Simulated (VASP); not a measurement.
# CuPd (R-3m) in VASP: single point with PBEsol

Aim: the single point of CuPd with PBEsol.

All numbers are computed with VASP 6.6.1; they aren't measurements. Logs are shortened: lines on timing, memory, paths and dates and some standing lists are left out, and cuts for length are marked.

## 1. The cell of the first run

Symmetry: R-3m, No. 166, trigonal system. Conventional cell: a = 2.709 Å, b = 2.709 Å, c = 12.657 Å, α = 90.00°, β = 90.00°, γ = 120.00°. Within 3.5 Å of Cu (site symmetry -3m) lie 6 Pd at 2.63 Å and 6 Cu at 2.71 Å. Within 3.5 Å of Pd (site symmetry -3m) lie 6 Cu at 2.63 Å and 6 Pd at 2.71 Å.

## 2. Single point, PBEsol

INCAR

```
SYSTEM = CuPd
ALGO = Normal
EDIFF = 1E-7
ENCUT = 520
GGA = PS
ISIF = 2
ISMEAR = 0
LASPH = .True.
LCHARG = .True.
LELF = .True.
LREAL = .False.
LVHAR = .True.
LWAVE = .False.
NBANDS = 18
NELM = 100
PREC = Accurate
SIGMA = 0.05
```

KPOINTS

```
k-points
0
Gamma
  9 9 9
  0 0 0
```

POSCAR

```
CuPd
1.0
    1.3545766000      0.7820651700      4.2189548000
   -1.3545766000      0.7820651700      4.2189548000
    0.0000000000     -1.5641303300      4.2189548000
Cu Pd
1 1
Direct
    0.0000000000      0.0000000000      0.0000000000
    0.4999999989      0.4999999989      0.5000000021
```

Potentials or basis: VASP PAW PBE potentials, release 64 (Cu, Pd).

Command:

```sh
cat potpaw_PBE.64/Cu/POTCAR potpaw_PBE.64/Pd/POTCAR > POTCAR
mpirun -np 1 vasp_std > vasp.out
```

OUTCAR:

```text
SYSTEM = CuPd
   EDIFF = 1E-7
   ENCUT = 520
   GGA = PS
   ISIF = 2
   ISMEAR = 0
   LASPH = .True.
   LREAL = .False.
   NELM = 100
   PREC = Accurate

 ion  position               nearest neighbor table
   1  0.000  0.000  0.000-   2 2.63   2 2.63   2 2.63   2 2.63   2 2.63   2 2.63
   2  0.500  0.500  0.500-   1 2.63   1 2.63   1 2.63   1 2.63   1 2.63   1 2.63

  LATTYP: Found a trigonal (rhomboedric) cell.
 ALAT       =     4.4995647900
 COS(alpha) =     0.8187424456

  Lattice vectors:

 A1 = (   1.3545766000,   0.7820651700,   4.2189548000)
 A2 = (  -1.3545766000,   0.7820651700,   4.2189548000)
 A3 = (   0.0000000000,  -1.5641303300,   4.2189548000)

Analysis of symmetry for initial positions (statically):
=====================================================================
 Subroutine PRICEL returns:
 Original cell was already a primitive cell.

 Routine SETGRP: Setting up the symmetry group for a
 trigonal (rhombohedral) supercell.

 Subroutine GETGRP returns: Found 12 space group operations
 (whereof 12 operations were pure point group operations)
 out of a pool of 12 trial point group operations.

The static configuration has the point symmetry D_3d.

Analysis of symmetry for dynamics (positions and initial velocities):
=====================================================================
 Subroutine PRICEL returns:
 Original cell was already a primitive cell.

 Routine SETGRP: Setting up the symmetry group for a
 trigonal (rhombohedral) supercell.

 Subroutine GETGRP returns: Found 12 space group operations
 (whereof 12 operations were pure point group operations)
 out of a pool of 12 trial point group operations.

The dynamic configuration has the point symmetry D_3d.

 Subroutine INISYM returns: Found 12 space group operations
 (whereof 12 operations are pure point group operations),
 and found     1 'primitive' translations

----------------------------------------------------------------------------------------

                                     Primitive cell

  volume of cell :      26.8165

  direct lattice vectors                    reciprocal lattice vectors
     1.354576600  0.782065170  4.218954800     0.369119030  0.213110971  0.079008510
    -1.354576600  0.782065170  4.218954800    -0.369119030  0.213110971  0.079008510
     0.000000000 -1.564130330  4.218954800     0.000000000 -0.426221941  0.079008511

  length of vectors
     4.499564790  4.499564790  4.499564789     0.433482974  0.433482974  0.433482973

  position of ions in fractional coordinates (direct lattice)
     0.000000000  0.000000000  0.000000000
     0.499999999  0.499999999  0.500000002

  ion indices of the primitive-cell ions
   primitive index   ion index
                 1           1
                 2           2

----------------------------------------------------------------------------------------

 KPOINTS: k-points

Automatic generation of k-mesh.
 Grid dimensions read from file:
 generate k-points for:    9    9    9

 Generating k-lattice:

  Cartesian coordinates                     Fractional coordinates (reciprocal lattice)
     0.041013226  0.023678997  0.008778723     0.111111111  0.000000000  0.000000000
    -0.041013226  0.023678997  0.008778723     0.000000000  0.111111111  0.000000000
     0.000000000 -0.047357993  0.008778723    -0.000000000 -0.000000000  0.111111111

  Length of vectors
     0.048164775  0.048164775  0.048164775

  Shift w.r.t. Gamma in fractional coordinates (k-lattice)
     0.000000000  0.000000000  0.000000000

 Subroutine IBZKPT returns following result:
 ===========================================

 Found     85 irreducible k-points:

 Following reciprocal coordinates:
            Coordinates               Weight
  0.000000  0.000000  0.000000      1.000000
  0.111111 -0.000000 -0.000000      6.000000
  0.222222  0.000000  0.000000      6.000000
  0.333333 -0.000000 -0.000000      6.000000
  0.444444  0.000000  0.000000      6.000000
  0.111111  0.111111 -0.000000      6.000000
[... 16 lines left out ...]
 -0.333333  0.333333  0.000000      6.000000
  0.444444  0.444444  0.000000      6.000000
 [... further k-points ...]
   k-points           NKPTS =     85   k-points in BZ     NKDIM =     85   number of bands    NBANDS=     18
   number of dos      NEDOS =    301   number of ions     NIONS =      2
   total plane-waves  NPLWV =  46656
   dimension x,y,z NGX =    36 NGY =   36 NGZ =   36
   dimension x,y,z NGXF=    72 NGYF=   72 NGZF=   72
   ions per type =               1   1
   NGX,Y,Z   is equivalent  to a cutoff of  13.30, 13.30, 13.30 a.u.
   NGXF,Y,Z  is equivalent  to a cutoff of  26.60, 26.60, 26.60 a.u.
 SYSTEM =  CuPd
   PREC   = accura    normal or accurate (medium, high low for compatibility)
   ISTART =      0    job   : 0-new  1-cont  2-samecut
   ICHARG =      2    charge: 1-file 2-atom 10-const
   ISPIN  =      1    spin polarized calculation?
   LNONCOLLINEAR =      F non collinear calculations
   LSORBIT =      F    spin-orbit coupling
   LASPH  =      T    aspherical Exc in radial PAW
   ENCUT  =  520.0 eV  38.22 Ry    6.18 a.u.   8.37  8.37  8.37*2*pi/ulx,y,z
   NELM   =    100;   NELMIN=  2; NELMDL= -5     # of ELM steps
   EDIFF  = 0.1E-06   stopping-criterion for ELM
   LREAL  =      F    real-space projection
   EDIFFG = 0.1E-05   stopping-criterion for IOM
   NSW    =      0    number of steps for IOM
   IBRION =     -1    ionic relax: 0-MD 1-quasi-New 2-CG
   NFREE  =      0    steps in history (QN), initial steepest desc. (CG)
   ISIF   =      2    stress and relaxation
   ISYM   =      2    0-nonsym 1-usesym 2-fastsym
   POTIM  = 0.5000    time-step for ionic-motion
   TEBEG  =    0.0;   TEEND  =   0.0 temperature during run
   PSTRESS=    0.0 pullay stress
   NELECT =      21.0000    total number of electrons
   NUPDOWN=      -1.0000    fix difference up-down
   EMIN   =  10.00;   EMAX   =-10.00  energy-range for DOS
   EFERMI =   0.00;   METHOD = LEGACY
   ISMEAR =     0;   SIGMA  =   0.05  broadening in eV -4-tet -1-fermi 0-gaus
   EFERMI_NEDOS =   21; number of points for ismear=-14 and -15
   IALGO  =     38    algorithm
   IMIX   =      4    mixing-type and parameters
     AMIX     =   0.40;   BMIX     =  1.00
     AMIX_MAG =   1.60;   BMIX_MAG =  1.00
  volume/ion in A,a.u.               =      13.41        90.48
  Fermi-wavevector in a.u.,A,eV,Ry     =   1.508969  2.851538 30.980304  2.276988
  Thomas-Fermi vector in A             =   2.619353
   LORBIT       =      0    0 simple, 1 ext, 2 COOP (PROOUT), +10 PAW based schemes
   GGA     = PS    functional components
   LHFCALC =     F    Hartree Fock is set to
   AEXX    =    0.0000 exact exchange contribution
   IVDW    =     0    specifies the selected vdW correction
   LEPSILON=     F    determine dielectric tensor
   LRPA    =     F    only Hartree local field effects (RPA)
 non-spin polarized calculation
 Gauss-broadening in eV      SIGMA  =   0.05
  energy-cutoff  :      520.00
  volume of cell :       26.82
 maximum number of plane-waves:       733
 NGX is ok and might be reduce to    36
   NGX = 17   NGY = 17   NGZ = 17

 number of electron      21.0000004 magnetization

 Free energy of the ion-electron system (eV)
  ---------------------------------------------------
  ext. energy  EPLUGINS =         0.00000000
  ---------------------------------------------------
  free energy    TOTEN  =       -10.45934437 eV

  energy without entropy =      -10.45708548  energy(sigma->0) =      -10.45821493

 E-fermi :   8.4292     XC(G=0): -13.0903

 val. band max:        8.4236924728   @ k =  -0.3333   0.1111   0.1111
 cond. band min:       8.4352125298   @ k =  -0.2222   0.2222   0.2222
 fundamental gap:      0.0115200570
 Fermi energy:         8.4292472865

 k-point     1 :       0.0000    0.0000    0.0000
  band No.  band energies     occupation
      1       0.3430      2.00000
      2       3.2856      2.00000
      3       5.3798      2.00000
      4       5.3798      2.00000
      5       5.8587      2.00000
      6       5.8587      2.00000
[... 10 lines left out ...]
     17      28.1617      0.00000
     18      32.3054      0.00000

 k-point     2 :       0.1111   -0.0000   -0.0000
  band No.  band energies     occupation
      1       0.7310      2.00000
      2       3.5589      2.00000
      3       5.2146      2.00000
      4       5.5968      2.00000
      5       5.6979      2.00000
      6       5.9516      2.00000
[... 10 lines left out ...]
     17      27.7713      0.00000
     18      29.9811      0.00000

 k-point     3 :       0.2222    0.0000    0.0000
  band No.  band energies     occupation
      1       1.7969      2.00000
      2       4.0862      2.00000
      3       5.0006      2.00000
      4       5.1956      2.00000
      5       5.9993      2.00000
      6       6.0755      2.00000
[... 10 lines left out ...]
     17      26.7271      0.00000
     18      28.6799      0.00000

 k-point     4 :       0.3333   -0.0000   -0.0000
  band No.  band energies     occupation
      1       3.0802      2.00000
      2       4.0594      2.00000
      3       4.6272      2.00000
      4       5.4367      2.00000
      5       5.7427      2.00000
      6       6.0414      2.00000
[... 375 lines left out ...]
      4       5.1109      2.00000
      5       5.8412      2.00000
      6       6.3918      2.00000
[... 10 lines left out ...]
     17      24.2492      0.00000
     18      25.3806      0.00000

 k-point    23 :      -0.3333    0.3333    0.0000
  band No.  band energies     occupation
      1       4.2150      2.00000
      2       4.6038      2.00000
      3       4.7660      2.00000
      4       4.8527      2.00000
      5       5.2563      2.00000
      6       5.9533      2.00000
[... 10 lines left out ...]
     17      21.7628      0.00000
     18      26.0791      0.00000

 k-point    24 :       0.4444    0.4444    0.0000
  band No.  band energies     occupation
      1       2.9722      2.00000
      2       3.3497      2.00000
      3       4.2418      2.00000
      4       5.6067      2.00000
      5       6.0418      2.00000
      6       7.1546      2.00000
[... 10 lines left out ...]
     17      26.9410      0.00000
     18      27.3580      0.00000

 [... further k-points ...]

------------------------ aborting loop because EDIFF is reached ----------------------------------------

  FORCE on cell =-STRESS in cart. coord.  units (eV):
  Direction    XX          YY          ZZ          XY          YZ          ZX
  --------------------------------------------------------------------------------------
  -------------------------------------------------------------------------------------
  Total       -0.7753421     -0.7753421     -0.4319261     -0.0000000     -0.0000000     -0.0000000
  in kB      -46.3234935    -46.3234938    -25.8058031     -0.0000000     -0.0000000     -0.0000000
  external PRESSURE =     -39.4842635 kB  Pullay stress =       0.0000000 kB

 VOLUME and BASIS-vectors are now :
 -----------------------------------------------------------------------------
  energy-cutoff  :      520.00
  volume of cell :       26.82
      direct lattice vectors                 reciprocal lattice vectors
     1.354576600  0.782065170  4.218954800     0.369119030  0.213110971  0.079008510
    -1.354576600  0.782065170  4.218954800    -0.369119030  0.213110971  0.079008510
     0.000000000 -1.564130330  4.218954800     0.000000000 -0.426221941  0.079008511

 POSITION                                       TOTAL-FORCE (eV/Angst)
 -----------------------------------------------------------------------------------
      0.00000      0.00000      0.00000        -0.000000      0.000000      0.000000
      0.00000     -0.00000      6.32843         0.000000      0.000000      0.000000
 -----------------------------------------------------------------------------------
    total drift:                               -0.000000      0.000001      0.000000

  FREE ENERGIE OF THE ION-ELECTRON SYSTEM (eV)
  ---------------------------------------------------
  free  energy   TOTEN  =       -10.4593443710 eV

  energy  without entropy=      -10.4570854821  energy(sigma->0) =      -10.45821493
```

Run time: 2.4 min. Hardware: 1 thread of Intel Xeon 8259CL, shared host; peak memory 0.23 GiB.

Results:

```yaml
Free_energy: -10.4593 eV
Pressure: -3.9 GPa
Band_gap_on_the_k_mesh: zero (an odd number of electrons rules out a gap without spin polarisation)
```

Stress tensor (GPa, compression positive):
```
-4.63  0.00  0.00
 0.00 -4.63  0.00
 0.00  0.00 -2.58
```

Levels at points of the mesh, in eV from the Fermi level:
```tsv
k point	band 9	band 10	band 11	band 12	band 13	band 14
(0.00, 0.00, 0.00)	-1.55	-0.45	-0.45	0.58	6.46	17.21
```

Caveat: the cell stands under tension; the PAW data sets were made with another functional, which shifts forces and pressure a little.
